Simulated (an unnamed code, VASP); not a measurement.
# Cross-check of TiPt between VASP and the unnamed code, part 2 of 3

Aim: how closely do two programs agree when they are given the same cell, functional and k mesh? The cell is taken from a series of runs on this material, whose earlier steps may have relaxed, scaled, displaced or heated it; both programs get it as it stands.

VASP 6.6.1 and the unnamed code.

So far: The structure; VASP: relaxation of cell and atoms, PBEsol, pair 1.

## (3) the unnamed code: relaxation of cell and atoms, PBEsol, pair 1

Level of this step: the unnamed code beside VASP: Kohn-Sham DFT, plane waves, PBEsol (unnamed code).

The unnamed code runs on its PAW soft_1 files.

The same cell, functional, mesh and smearing now go to the unnamed code, which takes its cutoff from its data sets.

File input.yaml:

```yaml
crystal:
  lattice:
    - [3.2718941667, -3.3580852885, 0.0]
    - [3.2718941667, 3.3580852885, 0.0]
    - [0.0, 0.0, 2.7570737452]
  atoms:
    - { symbol: Ti, position: [0.2158470015, 0.2158470015, 0.5] }
    - { symbol: Ti, position: [0.7841529985, 0.7841529985, 0.5] }
    - { symbol: Pt, position: [0.2893408855, 0.7106591145, 0.0] }
    - { symbol: Pt, position: [0.7106591145, 0.2893408855, 0.0] }
kpoints:
  mp_grid: { grid: [10, 10, 16] }
hamiltonian:
  xc: pbesol
  pseudopotentials: { kind: paw, paw: { folder: soft_1 }, xc_functional: pbe }
scf:
  occupations: { method: methfessel_paxton, width: 0.2 }
output:
  forces: true
  stress: true
  eigenvalues: true
relax:
  adjacent_minimum: "off"
  f_tol: 0.001
  max_steps: 60
  cell: { stress_tol: 0.01 }
```

Started as:

```sh
dft run input.yaml --threads 4 --pin off --max-ram 10240MiB --backend cpu --events-out ev --progress --plain --runs-dir out
```

Numbers of over 12 decimals in the logs are rounded to 6 here.

Output:

```text
Engine: dft, aarch64-unknown-linux-gnu
Pseudopotentials: kind: paw
Pseudopotential: Ti, paw, valence charge 12, recommended cutoff 420 eV (normal), soft_1/Ti.paw
Pseudopotential: Pt, paw, valence charge 18, recommended cutoff 420 eV (normal), soft_1/Pt.paw
Functional definition: PBEsol
  exchange = pbesol_x
  correlation = pbesol_c
Crystal: 4 atoms, lattice volume = 60.586 Å³
Basis set: ecut = 420 eV, 1169 PW (Γ), exchange–correlation on 64×64×40 points (8 copies of the dense FFT grid, shifted against one another)
Bands: 36, of which v1, the nominal top of the filled ones, is band 30 counted from 1 (29 counted from 0)
Symmetry: 8 space group operations
Space group: Cmmm (ITA 65), of the structure as read, at distance tolerance 3.9e-5 Å
k-points: 279 of 1600
Non-local potential: Ti, projectors of the file, l = 0: 3, l = 1: 2, l = 2: 3, l = 3: 1
Non-local potential: Pt, projectors of the file, l = 0: 3, l = 1: 2, l = 2: 2, l = 3: 1
PAW form: soft (Blöchl's): semilocal exchange-correlation on the pseudo side does not see the compensation charge
PAW frozen core: Ti, regenerated for the run's functional, and the local potential with it (the file was generated under x = pbe(κ = 0.804, μ = 0.219515), c = pbe(β = 0.066725))
PAW frozen core: Pt, regenerated for the run's functional, and the local potential with it (the file was generated under x = pbe(κ = 0.804, μ = 0.219515), c = pbe(β = 0.066725))
PAW one-centre angular grid: Ti, 590 points (default); XC on 64 Gauss nodes
PAW one-centre angular grid: Pt, 590 points (default); XC on 64 Gauss nodes
Initial density: superposition of atomic densities (chi_scale 0.1, normalization cell, long waves kept (reshape's long-wave potential 0.00 eV rms))
Initial wavefunctions: pseudopotential atomic-orbital guess
Functional: x = pbesol(κ = 0.804, μ = 0.123457), c = pbesol(β = 0.046)
SCF iter   1: F=—  HF=-29736.949473 eV  |F-HF|=—  |Δ(HF+E_count)|=         —  Δρ=3.88e-1  dr2=1.77e2  ethr=3.10e-3  ⟨swp⟩=3.4  Hψ=30237  notcnv=0
preconditioner: auto → Kerker (q_TF=auto, 2.724 Å⁻¹)  [metal: Δε(μ)=0.004 eV  Ē_g=3.958 eV  σ=0.200 eV  W_gap=0.02  n_scr=22 (ndim 8)  ℏωp=25.2 eV  f_vac=0.000  D(μ)=4.07/eV (n_scr^D=38)]
SCF iter   2: F=—  HF=-29725.472987 eV  |F-HF|=—  |Δ(HF+E_count)|=    1.15e1  S|Δr|=    0.00e0  Δρ=1.63e-1  dr2=3.28e1  ethr=3.10e-3  ⟨swp⟩=2.3  Hψ=21274  notcnv=0  defer=86
SCF iter   3: F=—  HF=-29722.603088 eV  |F-HF|=—  |Δ(HF+E_count)|=    2.87e0  S|Δr|=    0.00e0  Δρ=4.26e-2  dr2=2.21e0  ethr=3.10e-3  ⟨swp⟩=3.0  Hψ=18998  notcnv=0  defer=93
SCF iter   4: F=—  HF=-29722.329367 eV  |F-HF|=—  |Δ(HF+E_count)|=   2.74e-1  S|Δr|=    0.00e0  Δρ=1.06e-2  dr2=1.43e-1  ethr=3.10e-3  ⟨swp⟩=2.2  Hψ=13503  notcnv=0  defer=53
SCF iter   5: F=—  HF=-29722.306059 eV  |F-HF|=—  |Δ(HF+E_count)|=   2.33e-2  S|Δr|=    0.00e0  Δρ=3.41e-3  dr2=1.41e-2  ethr=2.38e-4  ⟨swp⟩=1.9  Hψ=11348  notcnv=0  defer=40
SCF iter   6: F=—  HF=-29722.304105 eV  |F-HF|=—  |Δ(HF+E_count)|=   1.95e-3  S|Δr|=    0.00e0  Δρ=9.65e-4  dr2=1.06e-3  ethr=2.36e-5  ⟨swp⟩=2.0  Hψ=11247  notcnv=0  defer=39
SCF iter   7: F=—  HF=-29722.303963 eV  |F-HF|=—  |Δ(HF+E_count)|=   1.43e-4  S|Δr|=    0.00e0  Δρ=2.00e-4  dr2=3.30e-5  ethr=1.77e-6  ⟨swp⟩=2.0  Hψ=12075  notcnv=0  defer=39
SCF iter   8: F=—  HF=-29722.304003 eV  |F-HF|=—  |Δ(HF+E_count)|=   4.07e-5  S|Δr|=    0.00e0  Δρ=2.52e-5  dr2=3.02e-7  ethr=5.50e-8  ⟨swp⟩=2.0  Hψ=13590  notcnv=0  defer=40
SCF iter   9: F=-29722.304003 eV  HF=-29722.304003 eV  |F-HF|=2.52e-8  |Δ(HF+E_count)|=   1.87e-8  S|Δr|=    0.00e0  Δρ=6.83e-6  dr2=3.15e-8  ethr=1.67e-10  ⟨swp⟩=6.4  Hψ=40421  notcnv=0
SCF 1 converged in 9 iterations: F = -29722.304003 eV  dr2 = 3.15e-8
  greatest PAW one-centre occupation: 1.000 electrons in one spin orbital (limit 2), on the Pt atom at site 3 (counted from 0), in its partial waves of l = 0
relax step   1: F+E_penalty+E_count = -29722.30400326 eV  Δ(F+E_penalty+E_count) = +0.000e0 eV  max|allowed force component| = 4.436e-3 eV/Å  Δτ_max = 0.0000 Å  P = +0.005 GPa  Ω = 60.586 Å³  (9 SCF iters, dr2 threshold 1.00e-7 eV, accepted)
[...]
relax step   2: F+E_penalty+E_count = -29722.30400326 eV  Δ(F+E_penalty+E_count) = -5.810e-9 eV  max|allowed force component| = 3.379e-3 eV/Å  Δτ_max = 0.0007 Å  P = +0.005 GPa  Ω = 60.587 Å³  energy of the carried Pulay correction = -6.551e-7 eV  (5 SCF iters, dr2 threshold 8.60e-9 eV, accepted)
[...]
relax step   3: F+E_penalty+E_count = -29722.30400732 eV  Δ(F+E_penalty+E_count) = -4.055e-6 eV  max|allowed force component| = 1.688e-4 eV/Å  Δτ_max = 0.0003 Å  P = -0.002 GPa  Ω = 60.588 Å³  energy of the carried Pulay correction = -1.016e-6 eV  (4 SCF iters, dr2 threshold 6.37e-9 eV, accepted)
[...]
relax step   4: F+E_penalty+E_count = -29722.30400892 eV  Δ(F+E_penalty+E_count) = -1.605e-6 eV  max|allowed force component| = 1.701e-4 eV/Å  Δτ_max = 0.0000 Å  P = -0.002 GPa  Ω = 60.588 Å³  stress off target by 4.77e-3 GPa  SCF on the basis re-selected at this cell (its energy is not comparable with the rows above)  (5 SCF iters)
basis re-selected at this cell: Δ(F+E_penalty+E_count) = -1.605e-6 eV, ΔP = -0.000 GPa vs the last step (what re-selecting the basis moved, of the pressure what is left beyond the Pulay correction that the steps carried, after the strain that the cell walked since its last selection, with what the two solves' SCF thresholds leave and, on support functions, any second-order correction that the steps lacked; it is no m [...]
SCF converged after 5 iterations
Stability not checked: this state was not tested for a lower state beside it, because cold or Methfessel-Paxton smearing, or corrected tetrahedra, fill the levels in a way that the test cannot read (fill_not_monotonic; see scf.lower_state_search)
Free energy (F): -29722.304009 eV
Harris-Foulkes:  -29722.304009 eV  (|F-HF|=7.28e-12)
Internal energy: -29722.306524 eV  (E = F + TS)
E sigma→0 (E₀):  -29722.304638 eV
Entropy (-TS):   0.002515 eV (0.629 meV/atom)
Fermi energy:    19.614960 eV
--- Per-component energies (eV) ---
  E_band       = -590.917502
  E_kinetic    = 1756.683637
  E_local      = -4710.582204  (includes V_loc(G=0)·N_el)
  E_nonlocal   = 535.497457
  E_hartree    = 1825.848816
  E_xc         = -695.920899
  E_vxc        = -836.293465  (∫ρ·V_xc dr)
  E_paw        = -20725.961734  (= ΣΔE_a)
  E_vpaw       = -987.922620  (= ΣTr[D̂ρ^β])
  E_aug_tail   = 0.002045  (compensation charges beyond the density's cutoff)
  E_ewald      = -7708.726473
  E_core_change = 0.852832  (= ΣΔE_core)
  E_smearing   = 0.002515  (= −TS)
  E_closure    = -0.000000  (closes the sum)
  Σ components = -29722.304009   (vs F -29722.304009, Δ=0.00e0)
--- Forces (eV/Å), atoms counted from 1 ---
  atom   1  Ti     0.00017008     0.00000000    -0.00000000
  atom   2  Ti    -0.00017008    -0.00000000     0.00000000
  atom   3  Pt     0.00000000    -0.00010745     0.00000000
  atom   4  Pt    -0.00000000     0.00010745    -0.00000000
  max |Σ_I F_I| component: 1.39e-17 eV/Å
--- Stress (GPa, compression-positive) ---
       -0.004766       0.000000      -0.000000
        0.000000       0.000420       0.000000
       -0.000000       0.000000      -0.000903
  P = ⅓ Tr σ = -0.0017 GPa (-0.017 kbar)
--- Band table (eV; the first three rows and the last of 279) ---
  k-point 0: bands = [... 26 lower, 17.3566, 17.4464, 18.7744, 18.9697, 19.3980, 19.5819, 20.4006, 21.3178, ... 2 higher]
  k-point 1: bands = [... 26 lower, 17.3006, 17.5022, 18.7825, 18.8961, 19.4616, 19.6718, 20.3694, 21.3030, ... 2 higher]
  k-point 2: bands = [... 26 lower, 17.2614, 17.6145, 18.6840, 18.7619, 19.6801, 19.9372, 20.2835, 21.2246, ... 2 higher]
  k-point 278: bands = [... 26 lower, 19.8845, 19.9518, 20.1859, 20.2603, 20.3083, 20.8825, 20.9092, 21.0826, ... 2 higher]
--- Relaxed structure (3 steps of the walk, 3 accepted, 1 SCFs on fresh bases) ---
  F+E_penalty+E_count = -29722.30400892 eV   max|allowed force component| = 1.701e-4 eV/Å   (the final SCF, on the basis selected at the relaxed cell)
  cell:  # Å, volume = 60.5884 Å³
    - [3.271943, -3.357509, 0]
    - [3.271943, 3.357509, 0]
    - [0, 0, 2.757635]
  atoms:
    - { symbol: Ti, position: [0.215903, 0.215903, 0.5] }
    - { symbol: Ti, position: [0.784097, 0.784097, 0.5] }
    - { symbol: Pt, position: [0.289334, 0.710666, 0] }
    - { symbol: Pt, position: [0.710666, 0.289334, 0] }
```

Wall time 28 s (4 threads of Arm Neoverse V2, shared host); peak memory 0.73 GiB.

In the SCF lines HF is the Harris–Foulkes energy and dr2 the Hartree energy of the density residual, in eV; the loop may stop once dr2 is under the threshold and the program's other checks hold. Hψ counts applications of the Hamiltonian.

## (4) Comparison

Known differences besides the potentials themselves: the data sets hold 60 valence electrons in the unnamed code (on its PAW soft_1 files) and 44 in VASP; the cutoff is 420 eV in the unnamed code and 500 eV in VASP; the unnamed code makes its cores anew for this functional, VASP keeps those of its PBE data sets; the unnamed code adds a Pulay correction to the stress that steers its cell, VASP none. Total energies have different zeros and are not compared.

Both answers:

| quantity | unnamed code | VASP | difference |
| --- | --- | --- | --- |
| volume (Å³) | 60.59 | 60.53 | +0.09 % |
| edge a after relaxation, in the typed setting (Å) | 4.688 | 4.687 | +0.02 % |
| edge c after relaxation, in the typed setting (Å) | 2.758 | 2.756 | +0.04 % |

## (5) VASP: relaxation of cell and atoms, PBEsol, pair 2

The relaxed volume is the usual yardstick between codes: in a stiff, nearly cubic crystal its relative difference is about their pressure difference at one cell divided by the bulk modulus.

File INCAR:

```
SYSTEM = TiPt
PREC = Accurate
ENCUT = 500
EDIFF = 1E-07
NELM = 120
ISMEAR = 1
SIGMA = 0.2
LREAL = .FALSE.
ALGO = Normal
GGA = PS
NBANDS = 28
LASPH = .TRUE.
LORBIT = 11
LWAVE = .FALSE.
LCHARG = .FALSE.
ISIF = 3
IBRION = 2
NSW = 80
EDIFFG = -0.005
GGA_COMPAT = .FALSE.
NELMIN = 4
KPAR = 2
```

File POSCAR:

```
TiPt
1.0
    4.5746060000      0.0000000000      0.0000000000
    0.0000000000      2.7386580000      0.0000000000
    0.0000000000      0.0000000000      4.8244640000
Ti Pt
2 2
Direct
    0.2500001093      0.5000000000      0.6963042941
    0.7500001093      0.5000000000      0.3036957059
    0.2500001093      0.0000000000      0.1870106192
    0.7500001093      0.0000000000      0.8129893808
```

File KPOINTS:

```
Automatic mesh
0
Gamma
10 16 10
0 0 0
```

PAW data sets: Ti_sv and Pt (PBE family, release 64).

Started as:

```sh
mpirun -np 2 vasp_std
```

Output:

```text
[banner, memory and clock lines left out]
running    2 mpi-ranks, on    1 nodes
[...]
[... a notice as in an earlier step ...]

 LDA part: xc-table for (Slater+PW92), standard interpolation
 POSCAR, INCAR and KPOINTS ok, starting setup
[...]
entering main loop
       N       E                     dE             d eps       ncg     rms          rms(c)
DAV:   1     0.489018159198E+03    0.48902E+03   -0.21829E+04 18144   0.181E+03
DAV:   2     0.199431096272E+02   -0.46908E+03   -0.45452E+03 18660   0.505E+02
DAV:   3    -0.350190154421E+02   -0.54962E+02   -0.53239E+02 31436   0.145E+02
DAV:   4    -0.382750502166E+02   -0.32560E+01   -0.32333E+01 23804   0.338E+01
[...]
DAV:  14    -0.344024233825E+02    0.11176E-05   -0.28440E-06 21268   0.145E-02    0.363E-03
DAV:  15    -0.344024235076E+02   -0.12507E-06   -0.23801E-07 16936   0.381E-03    0.101E-03
DAV:  16    -0.344024234827E+02    0.24892E-07   -0.84395E-08 12072   0.197E-03
   1 F= -.34402423E+02 E0= -.34402605E+02  d E =-.344024E+02
[... from here on, the cycles between the ionic steps are left out ...]
   2 F= -.34402329E+02 E0= -.34402506E+02  d E =0.946572E-04
   3 F= -.34402466E+02 E0= -.34402646E+02  d E =-.421969E-04
   4 F= -.34402466E+02 E0= -.34402646E+02  d E =-.421767E-04
   5 F= -.34402470E+02 E0= -.34402650E+02  d E =-.386858E-05
 trial-energy change:   -0.000004  1 .order   -0.000004   -0.000007   -0.000001
 step:   1.0592(harm=  1.0592)  dis= 0.00027  next Energy=   -34.402470 (dE=-0.415E-05)
 reached required accuracy - stopping structural energy minimisation
```

From OUTCAR (step 5):

```text
  Total        0.0034550     -0.0038320     -0.0016097      0.0000000      0.0000000      0.0000000
  in kB        0.0916737     -0.1016773     -0.0427101      0.0000000      0.0000000      0.0000000
  external PRESSURE =      -0.0175713 kB  Pullay stress =       0.0000000 kB

 POSITION                                       TOTAL-FORCE (eV/Angst)
 -----------------------------------------------------------------------------------
      1.14333      1.36914      3.35714        -0.000000     -0.000000     -0.002366
      3.42998      1.36914      1.46461         0.000000      0.000000      0.002366
      1.14333      0.00000      0.90188         0.000000      0.000000      0.001205
      3.42998      0.00000      3.91987        -0.000000      0.000000     -0.001205
 -----------------------------------------------------------------------------------
    total drift:                               -0.000430      0.000000     -0.000546

  FREE ENERGIE OF THE ION-ELECTRON SYSTEM (eV)
  ---------------------------------------------------
  free  energy   TOTEN  =       -34.4024695280 eV

  energy  without entropy=      -34.4030095045  energy(sigma->0) =      -34.40264952

[... 1 part as in an earlier step ...]

[... 3 further parts left out ...]
[key lines of the parts left out:]
E-fermi :  10.6996
```

## (6) the unnamed code: relaxation of cell and atoms, PBEsol, pair 2

The same cell, functional, mesh and smearing now go to the unnamed code, which takes its cutoff from its data sets.

The cell is taken from a series of runs on this material, whose earlier steps may have relaxed, scaled, displaced or heated it; both programs get it as it stands.

input.yaml, the sections that differ from step 3:

```yaml
crystal:
  lattice:
    - [4.574606189, 0.0, 0.0]
    - [0.0, 2.7386577082, 0.0]
    - [0.0, 0.0, 4.8244635977]
  atoms:
    - { symbol: Ti, position: [0.25, 0.5, 0.6963042748] }
    - { symbol: Ti, position: [0.75, 0.5, 0.3036957252] }
    - { symbol: Pt, position: [0.25, 0.0, 0.1870105944] }
    - { symbol: Pt, position: [0.75, 0.0, 0.8129894056] }
kpoints:
  mp_grid: { grid: [10, 16, 10] }
# hamiltonian, scf, output, relax: as in step 3
```

Started as:

```sh
dft run input.yaml --threads 4 --pin off --max-ram 10240MiB --backend cpu --events-out ev --progress --plain --runs-dir out
```

Output:

```text
[...]
Crystal: 4 atoms, lattice volume = 60.442 Å³
Basis set: ecut = 420 eV, 1167 PW (Γ), exchange–correlation on 64×40×72 points (8 copies of the dense FFT grid, shifted against one another)
Bands: 36, of which v1, the nominal top of the filled ones, is band 30 counted from 1 (29 counted from 0)
Symmetry: 8 space group operations
[...]
k-points: 324 of 1600
[...]
--- Relaxed structure (3 steps of the walk, 3 accepted, 1 SCFs on fresh bases) ---
[...]
cell:  # Å, volume = 60.4389 Å³
    - [4.574432, 0.0, 0.0]
    - [0.0, 2.739361, 0.0]
    - [0.0, 0.0, 4.823144]
  atoms:
    - { symbol: Ti, position: [0.25, 0.5, 0.696280] }
    - { symbol: Ti, position: [0.75, 0.5, 0.303720] }
    - { symbol: Pt, position: [0.25, 0.0, 0.187037] }
    - { symbol: Pt, position: [0.75, 0.0, 0.812963] }
[key lines of the parts left out:]
SCF converged after 5 iterations
Free energy (F): -29722.377726 eV
Fermi energy:    19.552908 eV
P = ⅓ Tr σ = -0.0006 GPa (-0.006 kbar)
```

The job ended after 32 s (4 threads of Arm Neoverse V2, shared host; peak memory 0.78 GiB).

## (7) Comparison

What differs besides the data sets and the points named for the pairs above, as far as they apply: the data sets hold 60 valence electrons in the unnamed code (on its PAW soft_1 files) and 44 in VASP. Total energies have different zeros and are not compared.

Compared:

| quantity | unnamed code | VASP | difference |
| --- | --- | --- | --- |
| volume (Å³) | 60.44 | 60.38 | +0.09 % |
| edge a after relaxation, in the typed setting (Å) | 4.574 | 4.573 | +0.02 % |
| edge b after relaxation, in the typed setting (Å) | 2.739 | 2.738 | +0.04 % |
| edge c after relaxation, in the typed setting (Å) | 4.823 | 4.822 | +0.03 % |

(Continued in part 3 of 3.)

[Lines on the potential files, build, host, timing and source positions are cut from VASP's logs without a mark.]

[Logs are printed without paths, hosts, clocks, repeated set-up lines and the standing remarks that a program may print on its own settings, such as how far it seeks lower states.]

[Hosts, paths, dates, database ids (printed as entryN), source tags and the programs' standing remarks are cut or masked in the printed files.]

[VASP runs that did not converge can be left out without a line of their own.]
